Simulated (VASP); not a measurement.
**LaAg: equation of state with PBE**

Crystal: LaAg.

```xyz
2
Lattice="3.7600 0.0000 0.0000 0.0000 3.7600 0.0000 0.0000 0.0000 3.7600" Properties=species:S:1:pos:R:3 pbc="T T T"
La    1.8800    1.8800    1.8800
Ag    0.0000    0.0000    0.0000
```

```yaml
Program: VASP 6.6.1
Task: equation of state
Functional: PBE
Potentials_or_basis: VASP PAW PBE potentials, release 64 (La, Ag)
Cutoff: 520 eV
k_mesh: 7 × 7 × 7
Occupations: fermi-dirac, width 0.05 eV
Spin: no spin polarisation
```

```json
{"Equilibrium volume": "28.10 Å³/atom (rough: see the caveat)", "Bulk modulus": "50 GPa (rough)"}
```

Energy against volume, from the lowest point:
```
volume (Å³/atom)  energy (meV/atom)
          24.984              65.92
          25.516              43.68
          26.047              26.55
          26.579              14.04
          27.110               5.70
          27.642               1.14
          28.173               0.00
```

All runs of the series together: 3.1 min on 1 thread of Intel(R) Xeon(R) Platinum 8488C (Sapphire Rapids), on a shared host.

Caveat: the minimum lies near or beyond the end of the volumes run. Spin-orbit coupling is left out, which matters for the levels of La.
